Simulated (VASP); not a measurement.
# ZrGeS under strain, part 2 of 4

Aim: follow the pressure of ZrGeS through compression, expansion and shear. All runs use r2SCAN. Left out of this account: at least 1 further run (self-consistent run: a reference on another mesh). The start is a cell from a database of measured crystal structures.

VASP 6.6.1; r2SCAN; plane waves and PAW (Zr_sv, Ge_d, S).

Still holding for the runs below: Spin-orbit coupling is off here; it would split degenerate levels.

So far, pressure (GPa): step 2 (bands, cell as listed) 1.59.

## (3) Bands, volume times 1.04

The cell is expanded evenly, with fractional positions held.

The input, INCAR:

```
SYSTEM = ZrGeS
PREC = Accurate
ENCUT = 410
EDIFF = 1E-06
NELM = 100
ISMEAR = -1
SIGMA = 0.05
LREAL = .FALSE.
ALGO = Normal
METAGGA = R2SCAN
LASPH = .TRUE.
NBANDS = 49
LORBIT = 11
LWAVE = .FALSE.
LCHARG = .FALSE.
KPAR = 4
```

The input, POSCAR:

```
ZrGeS
1.0
    3.6737159983      0.0000000000      0.0000000000
    0.0000000000      3.6737159983      0.0000000000
    0.0000000000      0.0000000000      8.1245252592
Zr Ge S
2 2 2
Direct
    0.0000000000      0.5000000000      0.2760000000
    0.5000000000      0.0000000000      0.7240000000
    0.0000000000      0.0000000000      0.0000000000
    0.5000000000      0.5000000000      0.0000000000
    0.0000000000      0.5000000000      0.6220000000
    0.5000000000      0.0000000000      0.3780000000
```

The input, KPOINTS:

```
Automatic mesh
0
Gamma
8 8 4
0 0 0
```

The input, KPOINTS_OPT:

```
Line mode
16
Line-mode
Reciprocal
  0.00000000   0.00000000   0.00000000 GAMMA
  0.00000000   0.50000000   0.00000000 X

  0.00000000   0.50000000   0.00000000 X
  0.50000000   0.50000000   0.00000000 M

  0.50000000   0.50000000   0.00000000 M
  0.00000000   0.00000000   0.00000000 GAMMA

  0.00000000   0.00000000   0.00000000 GAMMA
  0.00000000   0.00000000   0.50000000 Z

  0.00000000   0.00000000   0.50000000 Z
  0.00000000   0.50000000   0.50000000 R

  0.00000000   0.50000000   0.50000000 R
  0.50000000   0.50000000   0.50000000 A

  0.50000000   0.50000000   0.50000000 A
  0.00000000   0.00000000   0.50000000 Z

  0.00000000   0.50000000   0.00000000 X
  0.00000000   0.50000000   0.50000000 R

  0.50000000   0.50000000   0.00000000 M
  0.50000000   0.50000000   0.50000000 A
```

PAW data sets: Zr_sv, Ge_d and S (PBE family, release 64).

The run is started by

```sh
$ mpirun -np 4 vasp_std
```

The log of the run:

```text
[banner, memory and clock lines left out]
running    4 mpi-ranks, on    1 nodes
 distrk:  each k-point on    1 cores,    4 groups
 distr:  one band on    1 cores,    1 groups

 POSCAR found type information on POSCAR ZrGeS
 POSCAR found :  3 types and       6 ions
 [... a notice as in an earlier step ...]

 LDA part: xc-table for (None), standard interpolation
 POSCAR, INCAR and KPOINTS ok, starting setup
 FFT: planning ... GRIDC
 FFT: planning ... GRID_SOFT
 FFT: planning ... GRID
 WAVECAR not read
 entering main loop
       N       E                     dE             d eps       ncg     rms          rms(c)
DAV:   1     0.588361772627E+03    0.58836E+03   -0.25940E+04  5948   0.241E+03
DAV:   2    -0.892885949441E+00   -0.58925E+03   -0.54769E+03  4610   0.708E+02
DAV:   3    -0.106132127061E+03   -0.10524E+03   -0.10162E+03  5547   0.167E+02
DAV:   4    -0.115868776248E+03   -0.97366E+01   -0.95266E+01  7027   0.486E+01
DAV:   5    -0.116263944335E+03   -0.39517E+00   -0.39414E+00  6132   0.886E+00    0.210E+01
DAV:   6    -0.968805235576E+02    0.19383E+02   -0.82824E+00  7051   0.311E+01    0.797E+00
DAV:   7    -0.970540875185E+02   -0.17356E+00   -0.15662E+00  5523   0.624E+00    0.379E+00
DAV:   8    -0.971000441372E+02   -0.45957E-01   -0.10351E-01  5859   0.268E+00    0.108E+00
DAV:   9    -0.970980372812E+02    0.20069E-02   -0.19290E-02  6592   0.992E-01    0.218E-01
DAV:  10    -0.970987987857E+02   -0.76150E-03   -0.23039E-03  5817   0.287E-01    0.161E-01
DAV:  11    -0.970991287828E+02   -0.33000E-03   -0.43165E-04  5885   0.127E-01    0.556E-02
DAV:  12    -0.970991451716E+02   -0.16389E-04   -0.64141E-05  5401   0.569E-02    0.222E-02
DAV:  13    -0.970991464649E+02   -0.12933E-05   -0.91556E-06  5849   0.224E-02    0.578E-03
DAV:  14    -0.970991476478E+02   -0.11829E-05   -0.61606E-07  3374   0.799E-03    0.135E-03
DAV:  15    -0.970991474748E+02    0.17300E-06   -0.25940E-07  2991   0.307E-03
   1 F= -.97099147E+02 E0= -.97094356E+02  d E =-.958294E-02
 Start KPOINTS_OPT (optional k-point list driver)
k-point batch [1-45\144]
       N       E                     dE             ncg
DAV:   1     0.274310875498E+04   -0.57757E+05     5970
DAV:   2    -0.245016549742E+05   -0.27245E+05     4762
DAV:   3    -0.291340912699E+05   -0.46324E+04     5108
DAV:   4    -0.295704578967E+05   -0.43637E+03     6866
DAV:   5    -0.295862583566E+05   -0.15800E+02     6067
DAV:   6    -0.295866363120E+05   -0.37796E+00     6411
DAV:   7    -0.295866452787E+05   -0.89668E-02     6268
DAV:   8    -0.295866455200E+05   -0.24130E-03     6532
DAV:   9    -0.295866455248E+05   -0.47608E-05     4340
DAV:  10    -0.295866455253E+05   -0.53356E-06     3524
[...]
k-point batch [136-144\144]
       N       E                     dE             ncg
DAV:   1     0.549564710137E+05   -0.19048E+05     1206
DAV:   2     0.495243982036E+05   -0.54321E+04      962
DAV:   3     0.486329282619E+05   -0.89147E+03     1016
DAV:   4     0.485611727022E+05   -0.71756E+02     1330
DAV:   5     0.485582610924E+05   -0.29116E+01     1218
DAV:   6     0.485581963275E+05   -0.64765E-01     1231
DAV:   7     0.485581931303E+05   -0.31972E-02     1266
DAV:   8     0.485581930921E+05   -0.38216E-04     1247
DAV:   9     0.485581930913E+05   -0.76773E-06      890
```

Elapsed: 3.2 min, on 4 MPI ranks of Intel Xeon Platinum 8488C (Sapphire Rapids), shared host; peak memory 1.4 GiB; 13 min of CPU time.

OUTCAR, selected parts (step 3):

```text
  LATTYP: Found a simple tetragonal cell.
 ALAT       =     3.6737159983
 C/A-ratio  =     2.2115278543

 Found     45 irreducible k-points:

   ENCUT  =  410.0 eV  30.13 Ry    5.49 a.u.   6.07  6.07 13.41*2*pi/ulx,y,z

   NELECT =      64.0000    total number of electrons

 E-fermi :   9.0549

 k-point     1 :       0.0000    0.0000    0.0000
  band No.  band energies     occupation
    ...
     29       6.4610      2.00000
     30       6.4610      2.00000
     31       6.7776      2.00000
     32       7.6332      2.00000
     33       8.7117      1.99791
     34       9.7594      0.00000
     35      10.0180      0.00000
     36      10.1812      0.00000
     37      10.1812      0.00000
     38      10.2308      0.00000
    ...

 k-point     2 :       0.1250    0.0000    0.0000
  band No.  band energies     occupation
    ...
     28       6.1206      2.00000
     29       6.2828      2.00000
     30       6.8812      2.00000
     31       7.2682      2.00000
     32       7.6490      2.00000
     33       9.3404      0.00660
     34       9.7905      0.00000
     35       9.8678      0.00000
     36      10.0265      0.00000
     37      10.3224      0.00000
    ...

  Total       -2.3453297     -2.3453297     -2.2324009      0.0000000      0.0000000      0.0000000
  in kB      -34.2693082    -34.2693082    -32.6192230      0.0000000      0.0000000      0.0000000
  external PRESSURE =     -33.7192798 kB  Pullay stress =       0.0000000 kB

  energy-cutoff  :      410.00
  volume of cell :      109.65
      direct lattice vectors                 reciprocal lattice vectors
     3.673715998  0.000000000  0.000000000     0.272203948  0.000000000  0.000000000
     0.000000000  3.673715998  0.000000000     0.000000000  0.272203948  0.000000000
     0.000000000  0.000000000  8.124525259     0.000000000  0.000000000  0.123084115

 POSITION                                       TOTAL-FORCE (eV/Angst)
 -----------------------------------------------------------------------------------
      0.00000      1.83686      2.24237         0.000000     -0.000000     -0.162094
      1.83686      0.00000      5.88216         0.000000      0.000000      0.162094
      0.00000      0.00000      0.00000         0.000000     -0.000000      0.000000
      1.83686      1.83686      0.00000         0.000000     -0.000000      0.000000
      0.00000      1.83686      5.05345         0.000000     -0.000000     -0.027888
      1.83686      0.00000      3.07107         0.000000     -0.000000      0.027888
 -----------------------------------------------------------------------------------
    total drift:                                0.000000     -0.000000     -0.000000

  FREE ENERGIE OF THE ION-ELECTRON SYSTEM (eV)
  ---------------------------------------------------
  free  energy   TOTEN  =       -97.0991474748 eV

  energy  without entropy=      -97.0895645332  energy(sigma->0) =      -97.09435600

 total charge
# of ion       s       p       d       tot
------------------------------------------
    1        2.131   5.981   1.507   9.619
    2        2.131   5.981   1.507   9.619
    3        1.112   1.310  10.041  12.463
    4        1.112   1.310  10.041  12.463
    5        1.313   2.455   0.000   3.768
    6        1.313   2.455   0.000   3.768
--------------------------------------------------
tot          9.113  19.491  23.096  51.700

[... 5 parts as in an earlier step ...]

[... 6 further parts left out ...]
```

Numbers from this step:

| Quantity | Value |
| --- | --- |
| SCF cycles | 15 |
| free energy (TOTEN) | -97.0991 eV |
| energy at zero smearing | -97.0944 eV |
| Fermi energy | 9.055 eV |
| pressure | -3.372 GPa |

Electronic bands along the path, in eV, zero at the Fermi level; # counts the bands kept in this run:

```tsv
point	#9	#10	#11	#12	#13	#14	#15	#16
Γ	-2.59	-2.59	-2.28	-1.42	-0.34	0.70	0.96	1.13
0.47 of the way	-2.41	-1.54	-1.47	-1.30	0.54	0.66	0.81	1.54
X	-1.94	-1.94	-0.60	-0.60	0.65	0.65	1.89	1.89
0.47 of the way	-3.43	-3.43	-2.18	-2.18	1.52	1.52	2.25	2.25
M	-4.10	-4.10	-2.49	-2.49	2.49	2.49	2.73	2.73
0.53 of the way	-3.74	-1.83	-1.62	-0.48	0.37	1.56	1.80	1.82
Γ	-2.59	-2.59	-2.28	-1.42	-0.34	0.70	0.96	1.13
0.47 of the way	-2.59	-2.59	-2.41	-2.03	-0.14	0.91	0.97	1.17
Z	-2.95	-2.58	-2.58	-2.55	0.11	0.99	1.15	1.28
0.47 of the way	-2.99	-2.30	-1.60	-0.98	0.29	0.40	1.19	1.60
R	-2.14	-2.14	-0.35	-0.35	0.79	0.79	1.83	1.83
0.53 of the way	-3.46	-3.46	-2.46	-2.46	1.19	1.19	2.27	2.27
A	-3.91	-3.91	-2.57	-2.57	1.61	1.61	2.51	2.51
0.53 of the way	-3.35	-2.83	-1.99	-0.70	0.76	1.58	1.83	1.88
Z	-2.95	-2.58	-2.58	-2.55	0.11	0.99	1.15	1.28
jump to X	-1.94	-1.94	-0.60	-0.60	0.65	0.65	1.89	1.89
0.53 of the way	-2.06	-2.06	-0.47	-0.47	0.71	0.71	2.18	2.18
R	-2.14	-2.14	-0.35	-0.35	0.79	0.79	1.83	1.83
jump to M	-4.10	-4.10	-2.49	-2.49	2.49	2.49	2.73	2.73
0.53 of the way	-4.08	-4.08	-2.54	-2.54	2.08	2.08	2.50	2.50
A	-3.91	-3.91	-2.57	-2.57	1.61	1.61	2.51	2.51
```

Of the projections kept (Zr, Ge, S), the largest for each band there, as a share of the weight inside these atoms' spheres; weight between the spheres isn't counted:

```tsv
point	#9	#10	#11	#12	#13	#14	#15	#16
Γ	S 0.89	S 0.89	Zr 0.85	S 0.59	Ge 0.52	Zr 0.82	Zr 0.99	Zr 0.89
X	Ge 0.47	Ge 0.47	Zr 0.55	Zr 0.55	Zr 0.56	Zr 0.56	Zr 0.76	Zr 0.76
M	S 0.83	S 0.83	Zr 0.53	Zr 0.53	Zr 0.76	Zr 0.76	Zr 0.99	Zr 0.99
Γ	S 0.89	S 0.89	Zr 0.85	S 0.59	Ge 0.52	Zr 0.82	Zr 0.99	Zr 0.89
Z	Ge 0.78	S 0.91	S 0.91	Zr 0.87	Zr 0.55	Zr 1.00	Zr 0.99	Zr 0.92
R	Zr 0.49	Zr 0.49	Zr 0.54	Zr 0.54	Zr 0.53	Zr 0.53	Zr 0.60	Zr 0.60
```

Force by atom:

```tsv
atom	x (eV/Å)	y (eV/Å)	z (eV/Å)	size
Zr1	0.000	0.000	-0.162	0.162
Zr2	0.000	0.000	0.162	0.162
Ge3	0.000	0.000	0.000	0.000
Ge4	0.000	0.000	0.000	0.000
S5	0.000	0.000	-0.028	0.028
S6	0.000	0.000	0.028	0.028
```

 The pressure is -3.37 GPa.

Between step 2 and this run (cell volume +4.0 %) the value for the pressure moves from 1.59 GPa to -3.37 GPa.

## (4) Bands, volume times 1.08

The cell is expanded evenly, with fractional positions held.

INCAR is that of step 3.

POSCAR, as its differences from that of step 3:

```diff
@@ -2,5 +2,5 @@
 1.0
-    3.6737159983      0.0000000000      0.0000000000
-    0.0000000000      3.6737159983      0.0000000000
-    0.0000000000      0.0000000000      8.1245252592
+    3.7202236696      0.0000000000      0.0000000000
+    0.0000000000      3.7202236696      0.0000000000
+    0.0000000000      0.0000000000      8.2273782698
 Zr Ge S
```

KPOINTS is that of step 3.

KPOINTS_OPT is that of step 3.

The run is started by

```sh
$ mpirun -np 4 vasp_std
```

The log of the run:

```text
[... set-up lines as in an earlier step ...]
 entering main loop
       N       E                     dE             d eps       ncg     rms          rms(c)
DAV:   1     0.595616459475E+03    0.59562E+03   -0.25774E+04  5970   0.237E+03
DAV:   2     0.100533293788E+01   -0.59461E+03   -0.55206E+03  4667   0.718E+02
DAV:   3    -0.106131065897E+03   -0.10714E+03   -0.10375E+03  5593   0.167E+02
DAV:   4    -0.115883628463E+03   -0.97526E+01   -0.95437E+01  6979   0.493E+01
DAV:   5    -0.116314201263E+03   -0.43057E+00   -0.42947E+00  5995   0.922E+00    0.194E+01
DAV:   6    -0.967236230717E+02    0.19591E+02   -0.84380E+00  6923   0.289E+01    0.743E+00
DAV:   7    -0.969131529947E+02   -0.18953E+00   -0.14901E+00  5555   0.611E+00    0.371E+00
DAV:   8    -0.969641664209E+02   -0.51013E-01   -0.99280E-02  5885   0.257E+00    0.982E-01
DAV:   9    -0.969613201180E+02    0.28463E-02   -0.20272E-02  6617   0.996E-01    0.232E-01
DAV:  10    -0.969621696653E+02   -0.84955E-03   -0.22712E-03  5762   0.289E-01    0.170E-01
DAV:  11    -0.969625606090E+02   -0.39094E-03   -0.46612E-04  5949   0.135E-01    0.582E-02
DAV:  12    -0.969625773763E+02   -0.16767E-04   -0.84963E-05  5458   0.627E-02    0.237E-02
DAV:  13    -0.969625786273E+02   -0.12510E-05   -0.11441E-05  5575   0.242E-02    0.574E-03
DAV:  14    -0.969625799733E+02   -0.13460E-05   -0.76756E-07  3632   0.809E-03    0.163E-03
DAV:  15    -0.969625797269E+02    0.24643E-06   -0.28047E-07  2983   0.331E-03
   1 F= -.96962580E+02 E0= -.96957437E+02  d E =-.102850E-01
 Start KPOINTS_OPT (optional k-point list driver)
k-point batch [1-45\144]
       N       E                     dE             ncg
DAV:   1     0.141309204226E+04   -0.58657E+05     6052
DAV:   2    -0.257268705292E+05   -0.27140E+05     4722
DAV:   3    -0.303304535239E+05   -0.46036E+04     5123
DAV:   4    -0.307749876404E+05   -0.44453E+03     6843
DAV:   5    -0.307925478316E+05   -0.17560E+02     6035
DAV:   6    -0.307930005328E+05   -0.45270E+00     6402
DAV:   7    -0.307930101093E+05   -0.95765E-02     6220
DAV:   8    -0.307930104063E+05   -0.29704E-03     6539
DAV:   9    -0.307930104120E+05   -0.56501E-05     4412
DAV:  10    -0.307930104125E+05   -0.52943E-06     3435
[...]
k-point batch [136-144\144]
       N       E                     dE             ncg
DAV:   1     0.539189387350E+05   -0.19613E+05     1209
DAV:   2     0.484549808029E+05   -0.54640E+04      954
DAV:   3     0.475425843436E+05   -0.91240E+03     1041
DAV:   4     0.474653196065E+05   -0.77265E+02     1345
DAV:   5     0.474624583193E+05   -0.28613E+01     1204
DAV:   6     0.474624002679E+05   -0.58051E-01     1270
DAV:   7     0.474623990104E+05   -0.12574E-02     1267
DAV:   8     0.474623989754E+05   -0.35040E-04     1268
DAV:   9     0.474623989747E+05   -0.71961E-06      843
```

It took 5.2 min on 4 MPI ranks; peak memory 1.5 GiB.

OUTCAR, selected parts (step 4):

```text
  LATTYP: Found a simple tetragonal cell.
 ALAT       =     3.7202236696
 C/A-ratio  =     2.2115278544

 Found     45 irreducible k-points:

   dimension x,y,z NGX =    28 NGY =   28 NGZ =   54
   dimension x,y,z NGXF=    56 NGYF=   56 NGZF=  108

   ENCUT  =  410.0 eV  30.13 Ry    5.49 a.u.   6.14  6.14 13.58*2*pi/ulx,y,z

   NELECT =      64.0000    total number of electrons

 E-fermi :   8.5901

 k-point     1 :       0.0000    0.0000    0.0000
  band No.  band energies     occupation
    ...
     29       6.0241      2.00000
     30       6.0241      2.00000
     31       6.4365      2.00000
     32       7.1575      2.00000
     33       8.1863      1.99938
     34       9.2923      0.00000
     35       9.5267      0.00000
     36       9.6649      0.00000
     37       9.6649      0.00000
     38       9.7213      0.00000
    ...

 k-point     2 :       0.1250    0.0000    0.0000
  band No.  band energies     occupation
    ...
     28       5.7082      2.00000
     29       5.9280      2.00000
     30       6.4923      2.00000
     31       6.8810      2.00000
     32       7.1742      2.00000
     33       8.7947      0.03286
     34       9.3016      0.00000
     35       9.3706      0.00000
     36       9.5120      0.00000
     37       9.8154      0.00000
    ...

  Total       -5.2549460     -5.2549460     -5.1825780      0.0000000      0.0000000      0.0000000
  in kB      -73.9399705    -73.9399705    -72.9217122      0.0000000      0.0000000      0.0000000
  external PRESSURE =     -73.6005510 kB  Pullay stress =       0.0000000 kB

  energy-cutoff  :      410.00
  volume of cell :      113.87
      direct lattice vectors                 reciprocal lattice vectors
     3.720223670  0.000000000  0.000000000     0.268801042  0.000000000  0.000000000
     0.000000000  3.720223670  0.000000000     0.000000000  0.268801042  0.000000000
     0.000000000  0.000000000  8.227378270     0.000000000  0.000000000  0.121545402

 POSITION                                       TOTAL-FORCE (eV/Angst)
 -----------------------------------------------------------------------------------
      0.00000      1.86011      2.27076         0.000000     -0.000000     -0.218976
      1.86011      0.00000      5.95662         0.000000      0.000000      0.218976
      0.00000      0.00000      0.00000         0.000000      0.000000     -0.000000
      1.86011      1.86011      0.00000        -0.000000     -0.000000     -0.000000
      0.00000      1.86011      5.11743         0.000000     -0.000000     -0.001514
      1.86011      0.00000      3.10995         0.000000      0.000000      0.001514
 -----------------------------------------------------------------------------------
    total drift:                                0.000000      0.000000      0.000000

  FREE ENERGIE OF THE ION-ELECTRON SYSTEM (eV)
  ---------------------------------------------------
  free  energy   TOTEN  =       -96.9625797269 eV

  energy  without entropy=      -96.9522947281  energy(sigma->0) =      -96.95743723

 total charge
# of ion       s       p       d       tot
------------------------------------------
    1        2.127   5.974   1.471   9.572
    2        2.127   5.974   1.471   9.572
    3        1.114   1.271  10.033  12.419
    4        1.114   1.271  10.033  12.419
    5        1.313   2.438   0.000   3.750
    6        1.313   2.438   0.000   3.750
--------------------------------------------------
tot          9.108  19.367  23.008  51.482

[... 4 parts as in an earlier step ...]

[... 6 further parts left out ...]
```

This step gave:

* free energy (TOTEN): -96.9626 eV
* energy at zero smearing: -96.9574 eV
* Fermi energy: 8.590 eV
* pressure: -7.360 GPa

Electronic bands along the path, in eV, zero at the Fermi level; # counts the bands kept in this run:

```tsv
point	#9	#10	#11	#12	#13	#14	#15	#16
Γ	-2.57	-2.57	-2.15	-1.43	-0.40	0.70	0.94	1.07
0.47 of the way	-2.31	-1.52	-1.41	-1.27	0.52	0.64	0.77	1.41
X	-1.88	-1.88	-0.56	-0.56	0.61	0.61	1.79	1.79
0.53 of the way	-3.71	-3.71	-2.17	-2.17	1.49	1.49	2.25	2.25
M	-4.03	-4.03	-2.39	-2.39	2.36	2.36	2.57	2.57
0.53 of the way	-3.63	-1.80	-1.56	-0.46	0.38	1.49	1.71	1.72
Γ	-2.57	-2.57	-2.15	-1.43	-0.40	0.70	0.94	1.07
0.47 of the way	-2.56	-2.56	-2.27	-2.03	-0.21	0.89	0.95	1.12
Z	-2.83	-2.56	-2.56	-2.40	0.01	0.96	1.11	1.22
0.47 of the way	-2.91	-2.21	-1.54	-0.96	0.30	0.41	1.14	1.46
R	-2.07	-2.07	-0.33	-0.33	0.75	0.75	1.80	1.80
0.47 of the way	-3.12	-3.12	-2.25	-2.25	1.11	1.11	2.11	2.11
A	-3.80	-3.80	-2.48	-2.48	1.54	1.54	2.35	2.35
0.47 of the way	-3.50	-2.68	-2.00	-1.24	1.14	1.54	1.60	1.74
Z	-2.83	-2.56	-2.56	-2.40	0.01	0.96	1.11	1.22
jump to X	-1.88	-1.88	-0.56	-0.56	0.61	0.61	1.79	1.79
0.53 of the way	-1.99	-1.99	-0.44	-0.44	0.67	0.67	2.12	2.12
R	-2.07	-2.07	-0.33	-0.33	0.75	0.75	1.80	1.80
jump to M	-4.03	-4.03	-2.39	-2.39	2.36	2.36	2.57	2.57
0.53 of the way	-4.01	-4.01	-2.44	-2.44	1.98	1.98	2.36	2.36
A	-3.80	-3.80	-2.48	-2.48	1.54	1.54	2.35	2.35
```

Of the projections kept (Zr, Ge, S), the largest for each band there, as a share of the weight inside these atoms' spheres; weight between the spheres isn't counted:

```tsv
point	#9	#10	#11	#12	#13	#14	#15	#16
Γ	S 0.89	S 0.89	Zr 0.85	S 0.59	Zr 0.53	Zr 0.84	Zr 0.99	Zr 0.90
X	Ge 0.47	Ge 0.47	Zr 0.57	Zr 0.57	Zr 0.57	Zr 0.57	Zr 0.77	Zr 0.77
M	S 0.84	S 0.84	Zr 0.54	Zr 0.54	Zr 0.78	Zr 0.78	Zr 0.99	Zr 0.99
Γ	S 0.89	S 0.89	Zr 0.85	S 0.59	Zr 0.53	Zr 0.84	Zr 0.99	Zr 0.90
Z	Ge 0.78	S 0.91	S 0.91	Zr 0.87	Zr 0.59	Zr 1.00	Zr 0.99	Zr 0.92
R	Zr 0.50	Zr 0.50	Zr 0.55	Zr 0.55	Zr 0.55	Zr 0.55	Zr 0.61	Zr 0.61
```

Force by atom:

```tsv
atom	x (eV/Å)	y (eV/Å)	z (eV/Å)	size
Zr1	0.000	0.000	-0.219	0.219
Zr2	0.000	0.000	0.219	0.219
Ge3	0.000	0.000	0.000	0.000
Ge4	0.000	0.000	0.000	0.000
S5	0.000	0.000	-0.002	0.002
S6	0.000	0.000	0.002	0.002
```

 The pressure is -7.36 GPa.

For the pressure, step 2 gave 1.59 GPa; this run, with cell volume +8.0 %, gives -7.36 GPa.

[end of part 2 of 4]

[Lines on the potential files, build, host, timing and source positions are cut from VASP's logs without a mark.]

[Logs are printed without paths, hosts, clocks, repeated set-up lines and the standing remarks that a program may print on its own settings, such as how far it seeks lower states.]

[Hosts, paths, dates, database ids (printed as entryN), source tags and the programs' standing remarks are cut or masked in the printed files.]

[A measured line is paired with the nearest computed mode of its activity, which favours agreement.]

[In band tables of VASP the shares of atoms and orbitals are scaled to a sum of 1 inside the atoms' spheres.]
